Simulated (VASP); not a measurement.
# YB17N18 (a cell with a defect) in VASP: notebook

Runs on YB17N18 (a cell with a defect). Level: PBE. Tasks: single point.

All numbers are computed with VASP 6.6.1; they aren't measurements. Logs are shortened: lines on timing, memory, paths and dates and some standing lists are left out, and cuts for length are marked.

## 1. The structure

The cell holds a defect, 36 atoms: a = 7.495 Å, b = 7.495 Å, c = 6.636 Å, α = 90.00°, β = 90.00°, γ = 120.00°.

## 2. Single point, PBE

File INCAR:

```
SYSTEM = YB17N18
PREC = Accurate
ENCUT = 520
EDIFF = 1E-6
ISMEAR = -1
SIGMA = 0.01
LREAL = Auto
LASPH = .TRUE.
NELM = 80
ALGO = Fast
ISIF = 2
LWAVE = .FALSE.
LCHARG = .TRUE.
GGA = PE
LELF = .TRUE.
LVHAR = .TRUE.
NBANDS = 100
```

File KPOINTS:

```
Automatic mesh
0
G
  3 3 3
  0 0 0
```

File POSCAR:

```
YB17N18
1.0
    7.4947200001      0.0000000000      0.0000000000
   -3.7473600000      6.4906179143      0.0000000000
    0.0000000000      0.0000000000      6.6357000000
Y B N
1 17 18
Direct
    0.1111111111      0.2222222222      0.2500000000
    0.1126492422      0.5679862399      0.2500000000
    0.1126492422      0.8779963356      0.2500000000
    0.4553369977      0.2206840911      0.2500000000
    0.4553369977      0.5679862399      0.2500000000
    0.4444444444      0.8888888889      0.2500000000
    0.7653470934      0.2206840911      0.2500000000
    0.7777777778      0.5555555556      0.2500000000
    0.7653470934      0.8779963356      0.2500000000
    0.2232840251      0.1100493082      0.7500000000
    0.2232840251      0.4465680502      0.7500000000
    0.2225643535      0.7779488434      0.7500000000
    0.5553844899      0.1107689799      0.7500000000
    0.5558876000      0.4446104667      0.7500000000
    0.5553844899      0.7779488434      0.7500000000
    0.8867652831      0.1100493082      0.7500000000
    0.8887228667      0.4446104667      0.7500000000
    0.8887228667      0.7774457333      0.7500000000
    0.1111111111      0.2222222222      0.7500000000
    0.1110209049      0.5556377611      0.7500000000
    0.1110209049      0.8887164772      0.7500000000
    0.4446168561      0.2223124284      0.7500000000
    0.4446168561      0.5556377611      0.7500000000
    0.4444444444      0.8888888889      0.7500000000
    0.7776955723      0.2223124284      0.7500000000
    0.7777777778      0.5555555556      0.7500000000
    0.7776955723      0.8887164772      0.7500000000
    0.2537639688      0.0795693645      0.2500000000
    0.2537639688      0.5075279376      0.2500000000
    0.2228485676      0.7780909505      0.2500000000
    0.5552423829      0.1104847657      0.2500000000
    0.5555089478      0.4444211406      0.2500000000
    0.5552423829      0.7780909505      0.2500000000
    0.8258053957      0.0795693645      0.2500000000
    0.8889121928      0.4444211406      0.2500000000
    0.8889121928      0.7778243855      0.2500000000
```

Potentials or basis: VASP PAW PBE potentials, release 64 (Y_sv, B, N).

The run is started by

```
cat potpaw_PBE.64/Y_sv/POTCAR potpaw_PBE.64/B/POTCAR potpaw_PBE.64/N/POTCAR > POTCAR
mpirun -np 1 vasp_std > vasp.out
```

OUTCAR:

```text
SYSTEM = YB17N18
   PREC = Accurate
   ENCUT = 520
   EDIFF = 1E-6
   ISMEAR = -1
   LREAL = Auto
   LASPH = .TRUE.
   NELM = 80
   ISIF = 2
   GGA = PE

 ion  position               nearest neighbor table
   1  0.111  0.222  0.250-  29 1.85  28 1.85  34 1.85   2 2.59   3 2.59   5 2.59   9 2.59   4 2.59
                             7 2.59  36 2.88  35 2.88  32 2.88
   2  0.113  0.568  0.250-  29 1.34  30 1.36  35 1.45   1 2.59
   3  0.113  0.878  0.250-  28 1.34  30 1.36  36 1.45   1 2.59
   4  0.455  0.221  0.250-  28 1.34  31 1.36  32 1.45   1 2.59
   5  0.455  0.568  0.250-  29 1.34  33 1.36  32 1.45   1 2.59
   6  0.444  0.889  0.250-  31 1.44  30 1.44  33 1.44
   7  0.765  0.221  0.250-  34 1.34  31 1.36  35 1.45   1 2.59
   8  0.778  0.556  0.250-  36 1.44  35 1.44  32 1.44
   9  0.765  0.878  0.250-  34 1.34  33 1.36  36 1.45   1 2.59
  10  0.223  0.110  0.750-  21 1.44  22 1.44  19 1.46
  11  0.223  0.447  0.750-  23 1.44  20 1.44  19 1.46
  12  0.223  0.778  0.750-  24 1.44  20 1.44  21 1.44
  13  0.555  0.111  0.750-  24 1.44  22 1.44  25 1.44
  14  0.556  0.445  0.750-  26 1.44  22 1.44  23 1.44
  15  0.555  0.778  0.750-  24 1.44  23 1.44  27 1.44
[... 14 lines left out ...]
  30  0.223  0.778  0.250-   3 1.36   2 1.36   6 1.44
  31  0.555  0.110  0.250-   7 1.36   4 1.36   6 1.44
  32  0.556  0.444  0.250-   8 1.44   5 1.45   4 1.45   1 2.88
  33  0.555  0.778  0.250-   9 1.36   5 1.36   6 1.44
  34  0.826  0.080  0.250-   9 1.34   7 1.34   1 1.85
  35  0.889  0.444  0.250-   8 1.44   2 1.45   7 1.45   1 2.88
  36  0.889  0.778  0.250-   8 1.44   3 1.45   9 1.45   1 2.88

  LATTYP: Found a hexagonal cell.
 ALAT       =     7.4947200001
 C/A-ratio  =     0.8853833098

  Lattice vectors:

 A1 = (   7.4947200001,   0.0000000000,   0.0000000000)
 A2 = (  -3.7473600000,   6.4906179143,   0.0000000000)
 A3 = (   0.0000000000,   0.0000000000,   6.6357000000)

Analysis of symmetry for initial positions (statically):
=====================================================================
 Subroutine PRICEL returns:
 Original cell was already a primitive cell.

 Routine SETGRP: Setting up the symmetry group for a
 hexagonal supercell.

 Subroutine GETGRP returns: Found 12 space group operations
 (whereof  2 operations were pure point group operations)
 out of a pool of 24 trial point group operations.

The static configuration has the point symmetry C_1h.
 The point group associated with its full space group is D_3h.

Analysis of symmetry for dynamics (positions and initial velocities):
=====================================================================
 Subroutine PRICEL returns:
 Original cell was already a primitive cell.

 Routine SETGRP: Setting up the symmetry group for a
 hexagonal supercell.

 Subroutine GETGRP returns: Found 12 space group operations
 (whereof  2 operations were pure point group operations)
 out of a pool of 24 trial point group operations.

The dynamic configuration has the point symmetry C_1h.
 The point group associated with its full space group is D_3h.

 Subroutine INISYM returns: Found 12 space group operations
 (whereof  2 operations are pure point group operations),
 and found     1 'primitive' translations

----------------------------------------------------------------------------------------

                                     Primitive cell

  volume of cell :     322.7960

  direct lattice vectors                    reciprocal lattice vectors
     7.494720000  0.000000000  0.000000000     0.133427266  0.077034268  0.000000000
    -3.747360000  6.490617914  0.000000000     0.000000000  0.154068536  0.000000000
     0.000000000  0.000000000  6.635700000     0.000000000  0.000000000  0.150700002

  length of vectors
     7.494720000  7.494720000  6.635700000     0.154068536  0.154068536  0.150700002

  position of ions in fractional coordinates (direct lattice)
     0.111111111  0.222222222  0.250000000
     0.112649242  0.567986240  0.250000000
     0.112649242  0.877996336  0.250000000
     0.455336998  0.220684091  0.250000000
     0.455336998  0.567986240  0.250000000
     0.444444444  0.888888889  0.250000000
[... 28 lines left out ...]
     0.888912193  0.444421141  0.250000000
     0.888912193  0.777824385  0.250000000

  ion indices of the primitive-cell ions
   primitive index   ion index
                 1           1
                 2           2
                 3           3
                 4           4
                 5           5
                 6           6
[... 28 lines left out ...]
                35          35
                36          36

----------------------------------------------------------------------------------------

 KPOINTS: Automatic mesh

Automatic generation of k-mesh.
 Grid dimensions read from file:
 generate k-points for:    3    3    3

 Generating k-lattice:

  Cartesian coordinates                     Fractional coordinates (reciprocal lattice)
     0.044475755  0.025678089  0.000000000     0.333333333  0.000000000  0.000000000
     0.000000000  0.051356179  0.000000000     0.000000000  0.333333333  0.000000000
     0.000000000  0.000000000  0.050233334     0.000000000  0.000000000  0.333333333

  Length of vectors
     0.051356179  0.051356179  0.050233334

  Shift w.r.t. Gamma in fractional coordinates (k-lattice)
     0.000000000  0.000000000  0.000000000

 Subroutine IBZKPT returns following result:
 ===========================================

 Found      6 irreducible k-points:

 Following reciprocal coordinates:
            Coordinates               Weight
  0.000000  0.000000  0.000000      1.000000
  0.333333 -0.000000  0.000000      6.000000
  0.333333  0.333333  0.000000      2.000000
  0.000000  0.000000  0.333333      2.000000
  0.333333 -0.000000  0.333333     12.000000
  0.333333  0.333333  0.333333      4.000000
   k-points           NKPTS =      6   k-points in BZ     NKDIM =      6   number of bands    NBANDS=    100
   number of dos      NEDOS =    301   number of ions     NIONS =     36
   total plane-waves  NPLWV = 156800
   dimension x,y,z NGX =    56 NGY =   56 NGZ =   50
   dimension x,y,z NGXF=   112 NGYF=  112 NGZF=  100
   ions per type =               1  17  18
   NGX,Y,Z   is equivalent  to a cutoff of  12.42, 12.42, 12.53 a.u.
   NGXF,Y,Z  is equivalent  to a cutoff of  24.84, 24.84, 25.05 a.u.
 SYSTEM =  YB17N18
   PREC   = accura    normal or accurate (medium, high low for compatibility)
   ISTART =      0    job   : 0-new  1-cont  2-samecut
   ICHARG =      2    charge: 1-file 2-atom 10-const
   ISPIN  =      1    spin polarized calculation?
   LNONCOLLINEAR =      F non collinear calculations
   LSORBIT =      F    spin-orbit coupling
   LASPH  =      T    aspherical Exc in radial PAW
   ENCUT  =  520.0 eV  38.22 Ry    6.18 a.u.  13.94 13.94 12.34*2*pi/ulx,y,z
   NELM   =     80;   NELMIN=  2; NELMDL= -5     # of ELM steps
   EDIFF  = 0.1E-05   stopping-criterion for ELM
   LREAL  =      T    real-space projection
   EDIFFG = 0.1E-04   stopping-criterion for IOM
   NSW    =      0    number of steps for IOM
   IBRION =     -1    ionic relax: 0-MD 1-quasi-New 2-CG
   NFREE  =      0    steps in history (QN), initial steepest desc. (CG)
   ISIF   =      2    stress and relaxation
   ISYM   =      2    0-nonsym 1-usesym 2-fastsym
   POTIM  = 0.5000    time-step for ionic-motion
   TEBEG  =    0.0;   TEEND  =   0.0 temperature during run
   PSTRESS=    0.0 pullay stress
   NELECT =     152.0000    total number of electrons
   NUPDOWN=      -1.0000    fix difference up-down
   EMIN   =  10.00;   EMAX   =-10.00  energy-range for DOS
   EFERMI =   0.00;   METHOD = LEGACY
   ISMEAR =    -1;   SIGMA  =   0.01  broadening in eV -4-tet -1-fermi 0-gaus
   EFERMI_NEDOS =   21; number of points for ismear=-14 and -15
   IALGO  =     68    algorithm
   IMIX   =      4    mixing-type and parameters
     AMIX     =   0.40;   BMIX     =  1.00
     AMIX_MAG =   1.60;   BMIX_MAG =  1.00
  volume/ion in A,a.u.               =       8.97        60.51
  Fermi-wavevector in a.u.,A,eV,Ry     =   1.273640  2.406830 22.070805  1.622158
  Thomas-Fermi vector in A             =   2.406452
   LORBIT       =      0    0 simple, 1 ext, 2 COOP (PROOUT), +10 PAW based schemes
   GGA     = PE    functional components
   LHFCALC =     F    Hartree Fock is set to
   AEXX    =    0.0000 exact exchange contribution
   IVDW    =     0    specifies the selected vdW correction
   LEPSILON=     F    determine dielectric tensor
   LRPA    =     F    only Hartree local field effects (RPA)
 non-spin polarized calculation
 RMM-DIIS sequential band-by-band and
  energy-cutoff  :      520.00
  volume of cell :      322.80
 maximum number of plane-waves:      8725
 NGX is ok and might be reduce to    56
   NGX = 27   NGY = 27   NGZ = 25

 number of electron     151.9999979 magnetization

 Free energy of the ion-electron system (eV)
  ---------------------------------------------------
  ext. energy  EPLUGINS =         0.00000000
  ---------------------------------------------------
  free energy    TOTEN  =      -303.47071759 eV

  energy without entropy =     -303.47071759  energy(sigma->0) =     -303.47071759

 E-fermi :   5.2429     XC(G=0): -10.2413

 val. band max:        4.9458261504   @ k =   0.3333   0.3333   0.0000
 cond. band min:       6.5664224458   @ k =   0.0000   0.0000   0.0000
 fundamental gap:      1.6205962955
 Fermi energy:         5.2428612544

 k-point     1 :       0.0000    0.0000    0.0000
  band No.  band energies     occupation
      1     -35.2791      2.00000
      2     -17.2939      2.00000
      3     -17.2939      2.00000
      4     -15.6018      2.00000
      5     -15.4849      2.00000
      6     -14.9116      2.00000
[... 80 lines left out ...]
     87       9.5236      0.00000
     88       9.6995      0.00000

 k-point     2 :       0.3333   -0.0000    0.0000
  band No.  band energies     occupation
      1     -35.2791      2.00000
      2     -17.3200      2.00000
      3     -17.2976      2.00000
      4     -15.6018      2.00000
      5     -15.2407      2.00000
      6     -14.6137      2.00000
[... 361 lines left out ...]
      4     -15.6220      2.00000
      5     -14.8167      2.00000
      6     -14.7127      2.00000
[... 80 lines left out ...]
     87       9.2254      0.00000
     88       9.5887      0.00000
 [bands above 88 left out]

------------------------ aborting loop because EDIFF is reached ----------------------------------------

  FORCE on cell =-STRESS in cart. coord.  units (eV):
  Direction    XX          YY          ZZ          XY          YZ          ZX
  --------------------------------------------------------------------------------------
  -------------------------------------------------------------------------------------
  Total       83.0909425     83.0909425      4.5413431      0.0000000     -0.0000000     -0.0000000
  in kB      412.4165337    412.4165337     22.5406636      0.0000000     -0.0000000     -0.0000000
  external PRESSURE =     282.4579103 kB  Pullay stress =       0.0000000 kB

 VOLUME and BASIS-vectors are now :
 -----------------------------------------------------------------------------
  energy-cutoff  :      520.00
  volume of cell :      322.80
      direct lattice vectors                 reciprocal lattice vectors
     7.494720000  0.000000000  0.000000000     0.133427266  0.077034268  0.000000000
    -3.747360000  6.490617914  0.000000000     0.000000000  0.154068536  0.000000000
     0.000000000  0.000000000  6.635700000     0.000000000  0.000000000  0.150700002

 POSITION                                       TOTAL-FORCE (eV/Angst)
 -----------------------------------------------------------------------------------
      0.00000      1.44236      1.65892        -0.000000     -0.000000      0.000000
     -1.28417      3.68658      1.65892        -0.008779     -0.019914     -0.000000
     -2.44589      5.69874      1.65892        -0.021635      0.002354      0.000000
      2.58564      1.43238      1.65892        -0.012857      0.017559      0.000000
      1.28417      3.68658      1.65892         0.008779     -0.019914      0.000000
     -0.00000      5.76944      1.65892        -0.000000     -0.000000      0.000000
[... 28 lines left out ...]
      4.99674      2.88457      1.65892         0.003974     -0.002294      0.000000
      3.74736      5.04856      1.65892         0.000000      0.004588     -0.000000
 -----------------------------------------------------------------------------------
    total drift:                                0.000003      0.000071      0.000000

  FREE ENERGIE OF THE ION-ELECTRON SYSTEM (eV)
  ---------------------------------------------------
  free  energy   TOTEN  =      -303.4707175876 eV

  energy  without entropy=     -303.4707175876  energy(sigma->0) =     -303.47071759
```

Run time: 3.6 min. Hardware: 1 thread of Intel Xeon 6975P-C (Granite Rapids), shared host; peak memory 0.47 GiB.

What came out:

```yaml
Free_energy: -303.4707 eV
Pressure: 28.2 GPa
Largest_force: 0.022 eV/Å
Band_gap_on_the_k_mesh: 1.62 eV, indirect (least direct gap 1.67 eV)
```

Forces in eV/Å, atoms in the order of the input:
```
Y    0.000  0.000  0.000
B   -0.009 -0.020  0.000
B   -0.022  0.002  0.000
B   -0.013  0.018  0.000
B    0.009 -0.020  0.000
B    0.000  0.000  0.000
B    0.013  0.018  0.000
B    0.000  0.000  0.000
B    0.022  0.002  0.000
B    0.003 -0.002  0.000
B    0.000  0.003  0.000
B    0.002  0.001  0.000
B    0.000 -0.002  0.000
B    0.000  0.000  0.000
B   -0.002  0.001  0.000
B   -0.003 -0.002  0.000
B    0.000  0.000  0.000
B    0.000  0.001  0.000
N    0.000  0.000  0.000
N    0.000  0.000  0.000
N    0.000  0.000  0.000
N    0.000  0.000  0.000
N    0.000  0.000  0.000
N    0.000  0.000  0.000
N    0.000  0.000  0.000
N    0.000  0.000  0.000
N    0.000  0.000  0.000
N    0.016 -0.009  0.000
N    0.000  0.019  0.000
N   -0.002 -0.001  0.000
N    0.000  0.002  0.000
N   -0.004 -0.002  0.000
N    0.002 -0.001  0.000
N   -0.016 -0.009  0.000
N    0.004 -0.002  0.000
N    0.000  0.005  0.000
```

Stress tensor (GPa, compression positive):
```
41.24  0.00  0.00
 0.00 41.24  0.00
 0.00  0.00  2.25
```

Levels at points of the mesh, in eV from the valence-band top:
```
           k point  band 74  band 75  band 76  band 77  band 78  band 79
(0.00, 0.00, 0.00)    -2.17    -0.63    -0.63     1.62     2.18     2.18
```

Caveat: the pressure on the cell as given is tens of GPa.

## 3. Single point, PBE

File INCAR:

```
SYSTEM = YB17N18
ALGO = Fast
EDIFF = 1E-6
ENCUT = 520
GGA = PE
ISIF = 2
ISMEAR = -1
LASPH = .TRUE.
LCHARG = .FALSE.
LREAL = Auto
LWAVE = .FALSE.
NBANDS = 100
NELM = 100
PREC = Accurate
SIGMA = 0.01
```

File KPOINTS:

```
k-points
0
G
  3 3 3
  0 0 0
```

File POSCAR:

```
YB17N18
1.0
    7.4947200000      0.0000000000      0.0000000000
   -3.7473600000      6.4906179144      0.0000000000
    0.0000000000      0.0000000000      6.6357000000
Y B N
1 17 18
Direct
    0.1111111111      0.2222222222      0.2500000000
    0.1111111111      0.5555555556      0.2500000000
    0.1111111111      0.8888888889      0.2500000000
    0.4444444444      0.2222222222      0.2500000000
    0.4444444444      0.5555555556      0.2500000000
    0.4444444444      0.8888888889      0.2500000000
    0.7777777778      0.2222222222      0.2500000000
    0.7777777778      0.5555555556      0.2500000000
    0.7777777778      0.8888888889      0.2500000000
    0.2222222222      0.1111111111      0.7500000000
    0.2222222222      0.4444444444      0.7500000000
    0.2222222222      0.7777777778      0.7500000000
    0.5555555556      0.1111111111      0.7500000000
    0.5555555556      0.4444444444      0.7500000000
    0.5555555556      0.7777777778      0.7500000000
    0.8888888889      0.1111111111      0.7500000000
    0.8888888889      0.4444444444      0.7500000000
    0.8888888889      0.7777777778      0.7500000000
    0.1111111111      0.2222222222      0.7500000000
    0.1111111111      0.5555555556      0.7500000000
    0.1111111111      0.8888888889      0.7500000000
    0.4444444444      0.2222222222      0.7500000000
    0.4444444444      0.5555555556      0.7500000000
    0.4444444444      0.8888888889      0.7500000000
    0.7777777778      0.2222222222      0.7500000000
    0.7777777778      0.5555555556      0.7500000000
    0.7777777778      0.8888888889      0.7500000000
    0.2222222222      0.1111111111      0.2500000000
    0.2222222222      0.4444444444      0.2500000000
    0.2222222222      0.7777777778      0.2500000000
    0.5555555556      0.1111111111      0.2500000000
    0.5555555556      0.4444444444      0.2500000000
    0.5555555556      0.7777777778      0.2500000000
    0.8888888889      0.1111111111      0.2500000000
    0.8888888889      0.4444444444      0.2500000000
    0.8888888889      0.7777777778      0.2500000000
```

Potentials or basis: VASP PAW PBE potentials, release 64 (Y_sv, B, N).

The run is started by

```
cat potpaw_PBE.64/Y_sv/POTCAR potpaw_PBE.64/B/POTCAR potpaw_PBE.64/N/POTCAR > POTCAR
mpirun -np 1 vasp_std > vasp.out
```

It took 4.2 min on 1 thread of Intel Xeon 6975P-C (Granite Rapids), shared host; peak memory 0.47 GiB.

It converged, with:

```
Free energy            : -278.6395 eV
Pressure               : 44.6 GPa
Largest force          : 46.877 eV/Å
Band gap on the k mesh : none (metal or under the smearing width)
```

Forces in eV/Å, atoms in the order of the input:
```
Y     0.000   0.000   0.000
B    -0.162   1.808   0.000
B     1.485  -1.044   0.000
B     1.647  -0.764   0.000
B     0.162   1.808   0.000
B     0.000   0.000   0.000
B    -1.647  -0.764   0.000
B     0.000   0.000   0.000
B    -1.485  -1.044   0.000
B     0.408  -0.236   0.000
B     0.000   0.472   0.000
B     0.125   0.072   0.000
B     0.000  -0.144   0.000
B     0.057   0.033   0.000
B    -0.125   0.072   0.000
B    -0.408  -0.236   0.000
B    -0.057   0.033   0.000
B     0.000  -0.066   0.000
N     0.000   0.000   0.000
N     0.054  -0.134   0.000
N    -0.089   0.113   0.000
N    -0.143   0.020   0.000
N    -0.054  -0.134   0.000
N     0.000   0.000   0.000
N     0.143   0.020   0.000
N     0.000   0.000   0.000
N     0.089   0.113   0.000
N    40.597 -23.439   0.000
N     0.000  46.877   0.000
N    -0.400  -0.231   0.000
N     0.000   0.462   0.000
N    -0.016  -0.009   0.000
N     0.400  -0.231   0.000
N   -40.597 -23.439   0.000
N     0.016  -0.009   0.000
N     0.000   0.019   0.000
```

Stress tensor (GPa, compression positive):
```
65.71  0.00  0.00
 0.00 65.71  0.00
 0.00  0.00  2.41
```

Levels at points of the mesh, in eV from the Fermi level:
```tsv
k point	band 73	band 74	band 75	band 76	band 77	band 78	band 79	band 80
(0.00, 0.00, 0.00)	-3.96	-3.95	-0.63	-0.63	0.31	0.50	0.50	0.77
```

Caveat: the pressure on the cell as given is tens of GPa.

[end of part 1 of 2]
